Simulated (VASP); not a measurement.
# Ta3Re (Fm-3m) in VASP: single point with PBEsol

Aim: the single point of Ta3Re with PBEsol.

All numbers are computed with VASP 6.6.1; they aren't measurements. Logs are shortened: lines on timing, memory, paths and dates and some standing lists are left out, and cuts for length are marked.

**1. The cell of the first run**

It takes space group Fm-3m (No. 225, cubic). The conventional cell has a = 6.475 Å, b = 6.475 Å, c = 6.475 Å, α = 90.00°, β = 90.00°, γ = 90.00°. Ta (site symmetry -43m) has 10 Ta at 2.80 to 3.24 Å and 4 Re at 2.80 Å within 3.7 Å. Within 3.7 Å of Ta (site symmetry m-3m) lie 8 Ta at 2.80 Å and 6 Re at 3.24 Å. Within 3.7 Å of Re (site symmetry m-3m) lie 14 Ta at 2.80 to 3.24 Å.

**2. Single point, PBEsol**

The input, INCAR:

```
PREC = Accurate
ENCUT = 600
EDIFF = 1E-6
ISMEAR = 0
SIGMA = 0.1
LREAL = False
LASPH = True
NELM = 120
ALGO = Normal
ISIF = 2
LWAVE = False
LCHARG = False
GGA = PS
NBANDS = 28
GGA_COMPAT = False
```

The input, KPOINTS:

```
regular mesh
0
Gamma
  7 7 7
```

The input, POSCAR:

```
Ta3Re
1.0
    0.0000000000      3.2375170000      3.2375170000
    3.2375170000      0.0000000000      3.2375170000
    3.2375170000      3.2375170000      0.0000000000
Ta Re
3 1
Direct
    0.2500000000      0.2500000000      0.2500000000
    0.7500000000      0.7500000000      0.7500000000
    0.5000000000      0.5000000000      0.5000000000
    0.0000000000      0.0000000000      0.0000000000
```

Potentials or basis: VASP PAW PBE potentials, release 64 (Ta_pv, Re).

The run is started by

```sh
cat potpaw_PBE.64/Ta_pv/POTCAR potpaw_PBE.64/Re/POTCAR > POTCAR
mpirun -np 1 vasp_std > vasp.out
```

OUTCAR:

```text
PREC = Accurate
   ENCUT = 600
   EDIFF = 1E-6
   ISMEAR = 0
   LREAL = False
   LASPH = True
   NELM = 120
   ISIF = 2
   GGA = PS

 ion  position               nearest neighbor table
   1  0.250  0.250  0.250-   4 2.80   4 2.80   4 2.80   3 2.80   3 2.80   3 2.80   4 2.80   3 2.80
                             2 3.24   2 3.24   2 3.24   2 3.24   2 3.24   2 3.24
   2  0.750  0.750  0.750-   3 2.80   3 2.80   3 2.80   4 2.80   4 2.80   4 2.80   4 2.80   3 2.80
                             1 3.24   1 3.24   1 3.24   1 3.24   1 3.24   1 3.24
   3  0.500  0.500  0.500-   1 2.80   1 2.80   1 2.80   2 2.80   2 2.80   2 2.80   2 2.80   1 2.80
                             4 3.24   4 3.24   4 3.24   4 3.24   4 3.24   4 3.24
   4  0.000  0.000  0.000-   2 2.80   2 2.80   2 2.80   1 2.80   1 2.80   1 2.80   2 2.80   1 2.80
                             3 3.24   3 3.24   3 3.24   3 3.24   3 3.24   3 3.24

  LATTYP: Found a face centered cubic cell.
 ALAT       =     6.4750340000

  Lattice vectors:

 A1 = (   0.0000000000,   3.2375170000,   3.2375170000)
 A2 = (   3.2375170000,   0.0000000000,   3.2375170000)
 A3 = (   3.2375170000,   3.2375170000,   0.0000000000)

Analysis of symmetry for initial positions (statically):
=====================================================================
 Subroutine PRICEL returns:
 Original cell was already a primitive cell.

 Routine SETGRP: Setting up the symmetry group for a
 face centered cubic supercell.

 Subroutine GETGRP returns: Found 48 space group operations
 (whereof 48 operations were pure point group operations)
 out of a pool of 48 trial point group operations.

The static configuration has the point symmetry O_h .

Analysis of symmetry for dynamics (positions and initial velocities):
=====================================================================
 Subroutine PRICEL returns:
 Original cell was already a primitive cell.

 Routine SETGRP: Setting up the symmetry group for a
 face centered cubic supercell.

 Subroutine GETGRP returns: Found 48 space group operations
 (whereof 48 operations were pure point group operations)
 out of a pool of 48 trial point group operations.

The dynamic configuration has the point symmetry O_h .

 Subroutine INISYM returns: Found 48 space group operations
 (whereof 48 operations are pure point group operations),
 and found     1 'primitive' translations

----------------------------------------------------------------------------------------

                                     Primitive cell

  volume of cell :      67.8682

  direct lattice vectors                    reciprocal lattice vectors
     0.000000000  3.237517000  3.237517000    -0.154439343  0.154439343  0.154439343
     3.237517000  0.000000000  3.237517000     0.154439343 -0.154439343  0.154439343
     3.237517000  3.237517000  0.000000000     0.154439343  0.154439343 -0.154439343

  length of vectors
     4.578540450  4.578540450  4.578540450     0.267496790  0.267496790  0.267496790

  position of ions in fractional coordinates (direct lattice)
     0.250000000  0.250000000  0.250000000
     0.750000000  0.750000000  0.750000000
     0.500000000  0.500000000  0.500000000
     0.000000000  0.000000000  0.000000000

  ion indices of the primitive-cell ions
   primitive index   ion index
                 1           1
                 2           2
                 3           3
                 4           4

----------------------------------------------------------------------------------------

 KPOINTS: regular mesh

Automatic generation of k-mesh.
 Grid dimensions read from file:
 generate k-points for:    7    7    7

 Generating k-lattice:

  Cartesian coordinates                     Fractional coordinates (reciprocal lattice)
    -0.022062763  0.022062763  0.022062763     0.142857143  0.000000000  0.000000000
     0.022062763 -0.022062763  0.022062763     0.000000000  0.142857143  0.000000000
     0.022062763  0.022062763 -0.022062763     0.000000000  0.000000000  0.142857143

  Length of vectors
     0.038213827  0.038213827  0.038213827

  Shift w.r.t. Gamma in fractional coordinates (k-lattice)
     0.000000000  0.000000000  0.000000000

 Subroutine IBZKPT returns following result:
 ===========================================

 Found     20 irreducible k-points:

 Following reciprocal coordinates:
            Coordinates               Weight
  0.000000  0.000000  0.000000      1.000000
  0.142857  0.000000  0.000000      8.000000
  0.285714  0.000000  0.000000      8.000000
  0.428571  0.000000  0.000000      8.000000
  0.142857  0.142857  0.000000      6.000000
  0.285714  0.142857  0.000000     24.000000
[... 12 lines left out ...]
 -0.428571  0.428571  0.142857     24.000000
 -0.285714  0.428571  0.142857     24.000000
   k-points           NKPTS =     20   k-points in BZ     NKDIM =     20   number of bands    NBANDS=     28
   number of dos      NEDOS =    301   number of ions     NIONS =      4
   total plane-waves  NPLWV =  64000
   dimension x,y,z NGX =    40 NGY =   40 NGZ =   40
   dimension x,y,z NGXF=    80 NGYF=   80 NGZF=   80
   ions per type =               3   1
   NGX,Y,Z   is equivalent  to a cutoff of  14.52, 14.52, 14.52 a.u.
   NGXF,Y,Z  is equivalent  to a cutoff of  29.05, 29.05, 29.05 a.u.
 SYSTEM =  unknown system
   PREC   = accura    normal or accurate (medium, high low for compatibility)
   ISTART =      0    job   : 0-new  1-cont  2-samecut
   ICHARG =      2    charge: 1-file 2-atom 10-const
   ISPIN  =      1    spin polarized calculation?
   LNONCOLLINEAR =      F non collinear calculations
   LSORBIT =      F    spin-orbit coupling
   LASPH  =      T    aspherical Exc in radial PAW
   ENCUT  =  600.0 eV  44.10 Ry    6.64 a.u.   9.14  9.14  9.14*2*pi/ulx,y,z
   NELM   =    120;   NELMIN=  2; NELMDL= -5     # of ELM steps
   EDIFF  = 0.1E-05   stopping-criterion for ELM
   LREAL  =      F    real-space projection
   EDIFFG = 0.1E-04   stopping-criterion for IOM
   NSW    =      0    number of steps for IOM
   IBRION =     -1    ionic relax: 0-MD 1-quasi-New 2-CG
   NFREE  =      0    steps in history (QN), initial steepest desc. (CG)
   ISIF   =      2    stress and relaxation
   ISYM   =      2    0-nonsym 1-usesym 2-fastsym
   POTIM  = 0.5000    time-step for ionic-motion
   TEBEG  =    0.0;   TEEND  =   0.0 temperature during run
   PSTRESS=    0.0 pullay stress
   NELECT =      40.0000    total number of electrons
   NUPDOWN=      -1.0000    fix difference up-down
   EMIN   =  10.00;   EMAX   =-10.00  energy-range for DOS
   EFERMI =   0.00;   METHOD = LEGACY
   ISMEAR =     0;   SIGMA  =   0.10  broadening in eV -4-tet -1-fermi 0-gaus
   EFERMI_NEDOS =   21; number of points for ismear=-14 and -15
   IALGO  =     38    algorithm
   IMIX   =      4    mixing-type and parameters
     AMIX     =   0.40;   BMIX     =  1.00
     AMIX_MAG =   1.60;   BMIX_MAG =  1.00
  volume/ion in A,a.u.               =      16.97       114.50
  Fermi-wavevector in a.u.,A,eV,Ry     =   1.372586  2.593811 25.633257  1.883991
  Thomas-Fermi vector in A             =   2.498179
   LORBIT       =      0    0 simple, 1 ext, 2 COOP (PROOUT), +10 PAW based schemes
   GGA     = PS    functional components
   LHFCALC =     F    Hartree Fock is set to
   AEXX    =    0.0000 exact exchange contribution
   IVDW    =     0    specifies the selected vdW correction
   LEPSILON=     F    determine dielectric tensor
   LRPA    =     F    only Hartree local field effects (RPA)
 non-spin polarized calculation
 Gauss-broadening in eV      SIGMA  =   0.10
  energy-cutoff  :      600.00
  volume of cell :       67.87
 maximum number of plane-waves:      2281
 NGX is ok and might be reduce to    40
   NGX = 19   NGY = 19   NGZ = 19

 number of electron      40.0000005 magnetization

 Free energy of the ion-electron system (eV)
  ---------------------------------------------------
  ext. energy  EPLUGINS =         0.00000000
  ---------------------------------------------------
  free energy    TOTEN  =       -51.89866421 eV

  energy without entropy =      -51.88191851  energy(sigma->0) =      -51.89029136

 E-fermi :   5.9567     XC(G=0): -13.0411

 val. band max:        5.9353612174   @ k =  -0.4286   0.4286   0.1429
 cond. band min:       5.9628169242   @ k =   0.1429   0.0000   0.0000
 fundamental gap:      0.0274557068
 Fermi energy:         5.9566663299

 k-point     1 :       0.0000    0.0000    0.0000
  band No.  band energies     occupation
      1     -27.9095      2.00000
      2     -27.9095      2.00000
      3     -27.9095      2.00000
      4     -27.8372      2.00000
      5     -27.8372      2.00000
      6     -27.8372      2.00000
[... 20 lines left out ...]
     27      11.1830      0.00000
     28      12.2779      0.00000

 k-point     2 :       0.1429    0.0000    0.0000
  band No.  band energies     occupation
      1     -27.9830      2.00000
      2     -27.9559      2.00000
      3     -27.9559      2.00000
      4     -27.7959      2.00000
      5     -27.7959      2.00000
      6     -27.7330      2.00000
[... 20 lines left out ...]
     27      10.9383      0.00000
     28      10.9388      0.00000

 k-point     3 :       0.2857    0.0000    0.0000
  band No.  band energies     occupation
      1     -28.0135      2.00000
      2     -28.0135      2.00000
      3     -28.0081      2.00000
      4     -27.7502      2.00000
      5     -27.7502      2.00000
      6     -27.6741      2.00000
[... 20 lines left out ...]
     27      10.4581      0.00000
     28      10.4626      0.00000

 k-point     4 :       0.4286    0.0000    0.0000
  band No.  band energies     occupation
      1     -28.0470      2.00000
      2     -28.0470      2.00000
      3     -27.9800      2.00000
      4     -27.7267      2.00000
      5     -27.7267      2.00000
      6     -27.7171      2.00000
[... 454 lines left out ...]
     27      10.1174      0.00000
     28      10.4011      0.00000

 k-point    19 :      -0.4286    0.4286    0.1429
  band No.  band energies     occupation
      1     -28.1960      2.00000
      2     -28.1146      2.00000
      3     -27.8953      2.00000
      4     -27.7846      2.00000
      5     -27.6037      2.00000
      6     -27.5937      2.00000
[... 20 lines left out ...]
     27      10.1798      0.00000
     28      10.5767      0.00000

 k-point    20 :      -0.2857    0.4286    0.1429
  band No.  band energies     occupation
      1     -28.1985      2.00000
      2     -28.0466      2.00000
      3     -27.9310      2.00000
      4     -27.8518      2.00000
      5     -27.6123      2.00000
      6     -27.5876      2.00000
[... 20 lines left out ...]
     27      10.3277      0.00000
     28      10.5815      0.00000

------------------------ aborting loop because EDIFF is reached ----------------------------------------

  FORCE on cell =-STRESS in cart. coord.  units (eV):
  Direction    XX          YY          ZZ          XY          YZ          ZX
  --------------------------------------------------------------------------------------
  -------------------------------------------------------------------------------------
  Total       -2.1362422     -2.1362422     -2.1362422      0.0000000     -0.0000000      0.0000000
  in kB      -50.4306888    -50.4306888    -50.4306888      0.0000000     -0.0000000      0.0000000
  external PRESSURE =     -50.4306888 kB  Pullay stress =       0.0000000 kB

 VOLUME and BASIS-vectors are now :
 -----------------------------------------------------------------------------
  energy-cutoff  :      600.00
  volume of cell :       67.87
      direct lattice vectors                 reciprocal lattice vectors
     0.000000000  3.237517000  3.237517000    -0.154439343  0.154439343  0.154439343
     3.237517000  0.000000000  3.237517000     0.154439343 -0.154439343  0.154439343
     3.237517000  3.237517000  0.000000000     0.154439343  0.154439343 -0.154439343

 POSITION                                       TOTAL-FORCE (eV/Angst)
 -----------------------------------------------------------------------------------
      1.61876      1.61876      1.61876        -0.000000     -0.000000     -0.000000
      4.85628      4.85628      4.85628         0.000000      0.000000      0.000000
      3.23752      3.23752      3.23752         0.000000     -0.000000     -0.000000
      0.00000      0.00000      0.00000         0.000000     -0.000000     -0.000000
 -----------------------------------------------------------------------------------
    total drift:                               -0.000000     -0.000000      0.000000

  FREE ENERGIE OF THE ION-ELECTRON SYSTEM (eV)
  ---------------------------------------------------
  free  energy   TOTEN  =       -51.8986642084 eV

  energy  without entropy=      -51.8819185067  energy(sigma->0) =      -51.89029136
```

It took 85 s on 1 thread of Intel Xeon 8481C, shared host; peak memory 0.26 GiB.

What came out:

| Quantity | Value |
| --- | --- |
| Free energy | -51.8987 eV |
| Pressure | -5.0 GPa |
| Band gap on the k mesh | zero (bands 20 and 21 overlap by 2.37 eV) |

Levels at points of the mesh, in eV from the Fermi level:
```tsv
k point	band 18	band 19	band 20	band 21	band 22	band 23
(0.00, 0.00, 0.00)	-1.61	0.18	0.18	0.18	2.58	2.58
```

Caveat: the cell stands under tension; the PAW data sets were made with another functional, which shifts forces and pressure a little; spin-orbit coupling is left out, which moves the levels of the heavy elements.

The gap in the log of VASP goes by the Fermi energy; the results here count the filled bands.